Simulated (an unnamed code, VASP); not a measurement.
**Al24Si56H22O47 (amorphous Al2O3 on Si(100), 5.6 A) in two plane-wave programs**

Wanted: the spread between two codes on one cell, functional and k mesh. The cell is taken from a series of runs on this material, whose earlier steps may have relaxed, scaled, displaced or heated it; both programs get it as it stands.

Calculated with the unnamed code; plane waves, with VASP 6.6.1 beside it; PBE.

## Step 1: Starting point

The cell holds 149 atoms: 56 Si, 22 H, 24 Al and 47 O. Its edges and angles: a = 10.900 Å, b = 10.900 Å, c = 29.298 Å, α = 90.0°, β = 90.0°, γ = 90.0°. It derives from Si (7 planes of diamond Si(100)). A slab of 7 planes of diamond Si(100) (starting lattice constant a = 5.45 A), 10.90 x 10.90 A in plane, H on the bonds of its bottom face. 77 atoms (24 Al, 47 O, 6 H) packed at random on it at 3.05 g/cm^3 (a layer of 6.4 A) and pushed apart as soft spheres. Langevin MD at fixed cell with the MACE-MP-0b2 small potential (Batatia et al., arXiv:2401.00096), steps of 1 fs: 0.42 ps at 3000 K with the crystal held, 3000 to 800 K in 1.2 ps with the crystal held, 800 to 300 K in 0.6 ps with its inner planes held; soft walls kept the melt out of the crystal while it was held; a soft lid kept the melt together. Then the atoms relaxed with the bottom plane held, under. Vacuum lies along c.

## Step 2: unnamed code: single point, PBE

The unnamed code runs on its default PAW (the set named soft_2) files.

With cell and atoms fixed, the geometry can't cause a difference; cores, projectors, grids and the points listed under the comparison can.

The input, input.yaml:

```yaml
crystal:
  lattice:
    - [10.9, 0.0, 0.0]
    - [0.0, 10.9, 0.0]
    - [0.0, 0.0, 29.29763]
  atoms:
    - { symbol: Si, position: [0.99774, 0.99751, 0.22818] }
    - { symbol: Si, position: [0.12505, 0.12505, 0.08537] }
    - { symbol: Si, position: [5.0e-05, 0.25005, 0.13187] }
    - { symbol: Si, position: [0.12361, 0.37766, 0.17898] }
    - { symbol: Si, position: [0.25005, 5.0e-05, 0.13187] }
    - { symbol: Si, position: [0.37552, 0.12767, 0.17754] }
    - { symbol: Si, position: [0.25115, 0.25263, 0.2242] }
    - { symbol: Si, position: [0.37505, 0.37505, 0.08537] }
    - { symbol: Si, position: [0.13096, 0.13024, 0.2713] }
    - { symbol: Si, position: [0.99247, 0.2473, 0.31371] }
    - { symbol: Si, position: [0.06678, 0.36464, 0.37302] }
    - { symbol: Si, position: [0.24216, 0.00226, 0.32163] }
    - { symbol: Si, position: [0.39973, 0.10008, 0.36423] }
    - { symbol: Si, position: [0.37474, 0.37487, 0.27302] }
    - { symbol: Si, position: [0.00118, 0.50472, 0.22735] }
    - { symbol: Si, position: [0.12505, 0.62505, 0.08537] }
    - { symbol: Si, position: [5.0e-05, 0.75005, 0.13187] }
    - { symbol: Si, position: [0.12417, 0.87522, 0.17985] }
    - { symbol: Si, position: [0.25005, 0.50005, 0.13187] }
    - { symbol: Si, position: [0.37251, 0.62594, 0.17874] }
    - { symbol: Si, position: [0.25091, 0.75187, 0.22753] }
    - { symbol: Si, position: [0.37505, 0.87505, 0.08537] }
    - { symbol: Si, position: [0.12305, 0.62896, 0.27699] }
    - { symbol: Si, position: [0.98953, 0.75569, 0.32344] }
    - { symbol: Si, position: [0.06987, 0.93012, 0.36391] }
    - { symbol: Si, position: [0.26411, 0.51038, 0.3223] }
    - { symbol: Si, position: [0.3675, 0.67304, 0.36053] }
    - { symbol: Si, position: [0.37478, 0.88754, 0.2714] }
    - { symbol: Si, position: [0.50183, 0.00579, 0.22386] }
    - { symbol: Si, position: [0.62505, 0.12505, 0.08537] }
[... 113 atom lines left out ...]
    - { symbol: H, position: [0.95418, 0.80966, 0.52096] }
    - { symbol: H, position: [0.88743, 0.08959, 0.47542] }
    - { symbol: H, position: [0.01755, 0.08668, 0.67262] }
    - { symbol: H, position: [0.76449, 0.45092, 0.51264] }
    - { symbol: H, position: [0.27032, 0.07485, 0.69718] }
    - { symbol: H, position: [0.99631, 0.52673, 0.47123] }
kpoints:
  mp_grid: { grid: [1, 1, 1] }
hamiltonian:
  xc: pbe
scf:
  occupations: { method: fermi_dirac, width: 0.025 }
output:
  forces: true
  eigenvalues: true
```

Started as:

```sh
$ dft run input.yaml --threads 4 --pin off --max-ram 15872MiB --backend cpu --events-out ev --progress --plain --runs-dir out
```

Numbers of over 12 decimals in the logs are rounded to 6 here.

The log of the run:

```text
Engine: dft, aarch64-unknown-linux-gnu
Pseudopotentials: kind: paw
Pseudopotential: Si, paw, valence charge 4, recommended cutoff 420 eV (normal), Si.paw
Pseudopotential: H, paw, valence charge 1, recommended cutoff 420 eV (normal), H.paw
Pseudopotential: Al, paw, valence charge 3, recommended cutoff 420 eV (normal), Al.paw
Pseudopotential: O, paw, valence charge 6, recommended cutoff 420 eV (normal), O.paw
Functional definition: PBE
  parameter kappa = 0.804
  parameter beta = 0.066725
  exchange = pbe_x(kappa = kappa, mu = beta*pi^2/3)
  correlation = pbe_c(beta = beta)
Crystal: 149 atoms, lattice volume = 3480.851 Å³
Basis set: ecut = 420 eV, 67977 PW (Γ), exchange–correlation on 150×150×400 points (8 copies of the dense FFT grid, shifted against one another)
Bands: 449, of which v1, the nominal top of the filled ones, is band 300 counted from 1 (299 counted from 0)
Symmetry: 1 space group operations
Space group: P1 (ITA 1), of the structure as read, at distance tolerance 1.5e-4 Å
k-points: 1
Non-local potential: Si, projectors of the file, l = 0: 2, l = 1: 2, l = 2: 2
Non-local potential: H, projectors of the file, l = 0: 2, l = 1: 1
Non-local potential: Al, projectors of the file, l = 0: 2, l = 1: 2, l = 2: 1
Non-local potential: O, projectors of the file, l = 0: 2, l = 1: 2, l = 2: 1
PAW form: soft (Blöchl's): semilocal exchange-correlation on the pseudo side does not see the compensation charge
PAW one-centre angular grid: Si, 110 points (default); XC on 64 Gauss nodes
PAW one-centre angular grid: H, 110 points (default); XC on 64 Gauss nodes
PAW one-centre angular grid: Al, 110 points (default); XC on 64 Gauss nodes
PAW one-centre angular grid: O, 110 points (default); XC on 64 Gauss nodes
Initial density: superposition of atomic densities (neutral atoms: chi_scale 0, normalization atom), corrected by the library's trained network
Initial wavefunctions: pseudopotential atomic-orbital guess
Functional: x = pbe(κ = 0.804, μ = 0.219515), c = pbe(β = 0.066725)
SCF iter   1: F=—  HF=-75544.284563 eV  |F-HF|=—  |Δ(HF+E_count)|=         —  Δρ=9.79e-3  dr2=7.44e0  ethr=1.77e-3  ⟨swp⟩=7.0  Hψ=2296  notcnv=0  defer=102
preconditioner: auto → LDOS  [metal: Δε(μ)=0.053 eV  Ē_g=9.256 eV  σ=0.025 eV  W_gap=0.49  n_scr=502 (ndim 8)  ℏωp=14.7 eV  f_vac=0.337  D(μ)=50.13/eV (n_scr^D=242)  β→1.0]
SCF iter   2: F=—  HF=-75544.243648 eV  |F-HF|=—  |Δ(HF+E_count)|=   4.09e-2  Δρ=1.36e-2  dr2=7.42e0  ethr=1.24e-3  ⟨swp⟩=2.0  Hψ=527  notcnv=0  defer=132
SCF iter   3: F=—  HF=-75543.869646 eV  |F-HF|=—  |Δ(HF+E_count)|=   3.74e-1  Δρ=5.77e-3  dr2=2.01e0  ethr=1.24e-3  ⟨swp⟩=2.0  Hψ=317  notcnv=0  defer=132
SCF iter   4: F=—  HF=-75543.858179 eV  |F-HF|=—  |Δ(HF+E_count)|=   1.15e-2  Δρ=3.54e-3  dr2=5.88e-1  ethr=3.34e-4  ⟨swp⟩=2.0  Hψ=522  notcnv=0  defer=129
SCF iter   5: F=—  HF=-75543.863850 eV  |F-HF|=—  |Δ(HF+E_count)|=   5.67e-3  Δρ=1.94e-3  dr2=1.74e-1  ethr=9.80e-5  ⟨swp⟩=2.0  Hψ=372  notcnv=0  defer=129
SCF iter   6: F=—  HF=-75543.870412 eV  |F-HF|=—  |Δ(HF+E_count)|=   6.56e-3  Δρ=1.51e-3  dr2=1.30e-1  ethr=2.91e-5  ⟨swp⟩=1.0  Hψ=320  notcnv=0  defer=129
SCF iter   7: F=—  HF=-75543.872144 eV  |F-HF|=—  |Δ(HF+E_count)|=   1.73e-3  Δρ=1.24e-3  dr2=7.98e-2  ethr=2.17e-5  ⟨swp⟩=1.0  Hψ=320  notcnv=0  defer=129
SCF iter   8: F=—  HF=-75543.873247 eV  |F-HF|=—  |Δ(HF+E_count)|=   1.10e-3  Δρ=8.64e-4  dr2=3.21e-2  ethr=1.33e-5  ⟨swp⟩=1.0  Hψ=320  notcnv=0  defer=129
SCF iter   9: F=—  HF=-75543.873855 eV  |F-HF|=—  |Δ(HF+E_count)|=   6.08e-4  Δρ=6.47e-4  dr2=1.84e-2  ethr=5.35e-6  ⟨swp⟩=2.0  Hψ=560  notcnv=0  defer=129
SCF iter  10: F=—  HF=-75543.874075 eV  |F-HF|=—  |Δ(HF+E_count)|=   2.20e-4  Δρ=4.74e-4  dr2=1.20e-2  ethr=3.07e-6  ⟨swp⟩=1.0  Hψ=320  notcnv=0  defer=129
SCF iter  11: F=—  HF=-75543.874547 eV  |F-HF|=—  |Δ(HF+E_count)|=   4.72e-4  Δρ=3.51e-4  dr2=5.38e-3  ethr=2.01e-6  ⟨swp⟩=1.0  Hψ=320  notcnv=0  defer=129
SCF iter  12: F=—  HF=-75543.874844 eV  |F-HF|=—  |Δ(HF+E_count)|=   2.97e-4  Δρ=2.56e-4  dr2=2.98e-3  ethr=8.96e-7  ⟨swp⟩=1.0  Hψ=320  notcnv=0  defer=129
SCF iter  13: F=—  HF=-75543.874985 eV  |F-HF|=—  |Δ(HF+E_count)|=   1.41e-4  Δρ=1.84e-4  dr2=1.71e-3  ethr=4.97e-7  ⟨swp⟩=1.0  Hψ=320  notcnv=0  defer=129
SCF iter  14: F=—  HF=-75543.874985 eV  |F-HF|=—  |Δ(HF+E_count)|=   1.68e-7  Δρ=1.15e-4  dr2=6.04e-4  ethr=2.85e-7  ⟨swp⟩=1.0  Hψ=320  notcnv=0  defer=129
SCF iter  15: F=—  HF=-75543.875054 eV  |F-HF|=—  |Δ(HF+E_count)|=   6.94e-5  Δρ=8.98e-5  dr2=3.59e-4  ethr=1.01e-7  ⟨swp⟩=2.0  Hψ=321  notcnv=0  defer=129
SCF iter  16: F=—  HF=-75543.875101 eV  |F-HF|=—  |Δ(HF+E_count)|=   4.65e-5  Δρ=5.94e-5  dr2=1.55e-4  ethr=5.99e-8  ⟨swp⟩=2.0  Hψ=578  notcnv=0  defer=129
SCF iter  17: F=—  HF=-75543.875107 eV  |F-HF|=—  |Δ(HF+E_count)|=   6.37e-6  Δρ=4.97e-5  dr2=1.06e-4  ethr=2.58e-8  ⟨swp⟩=2.0  Hψ=578  notcnv=0  defer=129
[...]
atom  66  H     -0.01284821    -0.00916603     0.02568988
  atom  67  H     -0.01625816    -0.01248385     0.03228917
  atom  68  H      0.00002687    -0.00749915     0.01628468
  atom  69  H      0.01138661    -0.00775173     0.02618337
  atom  70  H      0.00417634     0.01134633     0.01609493
  atom  71  H      0.01053968     0.04730466    -0.00875396
  atom  72  H     -0.04733224    -0.05366516     0.02401742
  atom  73  Al     0.07355154    -0.03589983    -0.19936002
  atom  74  Al    -0.06216783    -0.27792727    -0.30631047
  atom  75  Al     0.02003793    -0.16534397    -0.17600027
  atom  76  Al     0.14123901    -0.00711642    -0.40281367
  atom  77  Al    -0.29838801     0.36038567    -0.30567085
  atom  78  Al     0.04211771     0.10368015    -0.20777451
  atom  79  Al    -0.03124101    -0.07006328    -0.01936688
  atom  80  Al    -0.00495451     0.12757813    -0.18609421
  atom  81  Al    -0.73129478    -0.79583657    -0.26805817
  atom  82  Al     0.68584203     0.25531669     0.39924824
  atom  83  Al    -0.04981695     0.07557317    -0.27410136
  atom  84  Al    -0.59750921     0.59339057    -0.24116747
  atom  85  Al    -0.03713951    -0.06856726    -0.31838178
  atom  86  Al     0.08721659     0.68223483    -0.20659369
  atom  87  Al    -0.01079827    -0.00033152    -0.21880534
  atom  88  Al    -0.11659568    -0.31416681    -0.52320824
  atom  89  Al    -0.59021305    -0.18111703     0.44275947
[...]
atom 142  O     -0.10936725     0.24700755    -0.56640997
  atom 143  O      0.00177502     0.02354509     0.13823984
  atom 144  H      0.00148726    -0.13064737    -0.11745065
  atom 145  H     -0.52804402    -0.75542696     3.56153789
  atom 146  H     -0.01739383     0.00362308    -0.02341191
  atom 147  H      0.03019073     0.09462911    -0.24950424
  atom 148  H      0.01731299     0.01464345    -0.07720517
  atom 149  H      0.08747083     0.15688485     0.00125057
  max |Σ_I F_I| component: 1.67e-4 eV/Å
--- Band table (eV) ---
  k-point 0: bands = [... 296 lower, 1.0466, 1.0669, 1.0965, 1.1137, 1.1171, 1.1778, 1.2036, 1.2295, ... 145 higher]
```

Wall time 75 s (4 threads of Arm Neoverse V2, shared host); peak memory 4.3 GiB.

## Step 3: VASP: single point, PBE

The same cell, functional, mesh and smearing now go to VASP, with its own data sets.

Lines of VASP's logs that name or quote its potential files are left out.

The input, INCAR:

```
SYSTEM = Al24Si56H22O47
PREC = Accurate
ENCUT = 520
EDIFF = 1E-06
NELM = 120
ISMEAR = -1
SIGMA = 0.025
LREAL = Auto
ALGO = Normal
GGA = PE
NBANDS = 404
LORBIT = 11
LWAVE = .FALSE.
LCHARG = .FALSE.
ISIF = 2
LASPH = .TRUE.
GGA_COMPAT = .FALSE.
```

The input, POSCAR:

```
Al24Si56H22O47
1.0
   10.9000000000      0.0000000000      0.0000000000
    0.0000000000     10.9000000000      0.0000000000
    0.0000000000      0.0000000000     29.2976300000
Si H Al O
56 22 24 47
Direct
    0.9977400000      0.9975100000      0.2281800000
    0.1250500000      0.1250500000      0.0853700000
    0.0000500000      0.2500500000      0.1318700000
    0.1236100000      0.3776600000      0.1789800000
    0.2500500000      0.0000500000      0.1318700000
    0.3755200000      0.1276700000      0.1775400000
    0.2511500000      0.2526300000      0.2242000000
    0.3750500000      0.3750500000      0.0853700000
    0.1309600000      0.1302400000      0.2713000000
    0.9924700000      0.2473000000      0.3137100000
    0.0667800000      0.3646400000      0.3730200000
    0.2421600000      0.0022600000      0.3216300000
    0.3997300000      0.1000800000      0.3642300000
    0.3747400000      0.3748700000      0.2730200000
    0.0011800000      0.5047200000      0.2273500000
    0.1250500000      0.6250500000      0.0853700000
    0.0000500000      0.7500500000      0.1318700000
    0.1241700000      0.8752200000      0.1798500000
    0.2500500000      0.5000500000      0.1318700000
    0.3725100000      0.6259400000      0.1787400000
    0.2509100000      0.7518700000      0.2275300000
    0.3750500000      0.8750500000      0.0853700000
    0.1230500000      0.6289600000      0.2769900000
    0.9895300000      0.7556900000      0.3234400000
    0.0698700000      0.9301200000      0.3639100000
    0.2641100000      0.5103800000      0.3223000000
    0.3675000000      0.6730400000      0.3605300000
    0.3747800000      0.8875400000      0.2714000000
    0.5018300000      0.0057900000      0.2238600000
    0.6250500000      0.1250500000      0.0853700000
[... 113 atom lines left out ...]
    0.4537900000      0.6505700000      0.4608600000
    0.0137500000      0.7252400000      0.6049800000
    0.7157900000      0.1788500000      0.5701100000
    0.6817200000      0.8766500000      0.4802100000
    0.7001000000      0.2773100000      0.4616200000
    0.4884100000      0.9523900000      0.6590900000
```

The input, KPOINTS:

```
Automatic mesh
0
Gamma
1 1 1
0 0 0
```

The projector-augmented-wave data sets are Si, H, Al and O (PBE family, release 64).

Started as:

```sh
$ export OMP_NUM_THREADS=3
$ mpirun -np 1 vasp_gam
```

The log of the run:

```text
[banner, memory and clock lines left out]
running    1 mpi-ranks, on    1 nodes
[...]
Offloading initialized ...    1 GPUs detected
[...]
LDA part: xc-table for (Slater+PW92), standard interpolation
 POSCAR, INCAR and KPOINTS ok, starting setup
[...]
entering main loop
       N       E                     dE             d eps       ncg     rms          rms(c)
DAV:   1     0.482723041646E+04    0.48272E+04   -0.28141E+05   824   0.130E+03
DAV:   2    -0.187062355608E+03   -0.50143E+04   -0.47152E+04  1020   0.280E+02
DAV:   3    -0.934626376180E+03   -0.74756E+03   -0.73877E+03  1024   0.112E+02
DAV:   4    -0.960952146037E+03   -0.26326E+02   -0.26223E+02   976   0.230E+01
[...]
DAV:  48    -0.839110581234E+03   -0.16609E-05   -0.14053E-07   600   0.346E-04    0.887E-04
DAV:  49    -0.839110582680E+03   -0.14460E-05   -0.11294E-07   584   0.296E-04    0.512E-04
DAV:  50    -0.839110583500E+03   -0.81908E-06   -0.83559E-08   600   0.257E-04
   1 F= -.83911058E+03 E0= -.83903425E+03  d E =-.152662E+00
```

From OUTCAR (step 3):

```text
  FREE ENERGIE OF THE ION-ELECTRON SYSTEM (eV)
  ---------------------------------------------------
  free  energy   TOTEN  =      -839.1105834995 eV

  energy  without entropy=     -838.9579219784  energy(sigma->0) =     -839.03425274
```

## Step 4: Comparison

Known differences besides the potentials themselves: the cutoff is 420 eV in the unnamed code and 520 eV in VASP (PREC = Accurate, projectors in real space). Total energies have different zeros and are not compared.

Forces on 8 of the 149 atoms, those with the largest forces and the largest differences (eV/Å; atoms numbered as in POSCAR):

```csv
atom,"unnamed code x, y, z","VASP x, y, z"
Si11,"3.336, 3.782, 4.055","3.309, 3.768, 4.033"
Si53,"-2.983, -2.206, 3.794","-2.958, -2.066, 3.699"
H74,"-0.528, -0.755, 3.562","-0.524, -0.748, 3.516"
H77,"0.017, 0.015, -0.077","-0.044, -0.053, 0.003"
O107,"0.811, 0.881, -4.286","0.804, 0.876, -4.252"
O113,"-3.246, -1.818, -3.921","-3.221, -1.807, -3.892"
O115,"1.144, 1.572, -2.447","1.126, 1.429, -2.367"
O117,"0.825, 1.155, -4.247","0.827, 1.154, -4.233"
```

The forces differ by 21 meV/Å r.m.s., which is 3.1 % of the r.m.s. force of 0.697 eV/Å (both taken over all components). Where the cell holds vacuum, a pressure given here is an average over it and none of the material.

## Step 5: Results

| Property | Result |
| --- | --- |
| r.m.s. force difference (single point, PBE) | 3.1 % of the r.m.s. force |

What this shows: The r.m.s. force difference is 3.1 % of the r.m.s. force (single point, PBE), at about the 3 % picked in this series as the mark of a large difference. What causes the difference of the single point, PBE pair stays open here. How closely two codes agree says nothing of how well the functional describes the real material.

[Lines on the potential files, build, host, timing and source positions are cut from VASP's logs without a mark.]

[Logs are printed without paths, hosts, clocks, repeated set-up lines and the standing remarks that a program may print on its own settings, such as how far it seeks lower states.]

[Hosts, paths, dates, database ids (printed as entryN), source tags and the programs' standing remarks are cut or masked in the printed files.]

[VASP runs that did not converge can be left out without a line of their own.]
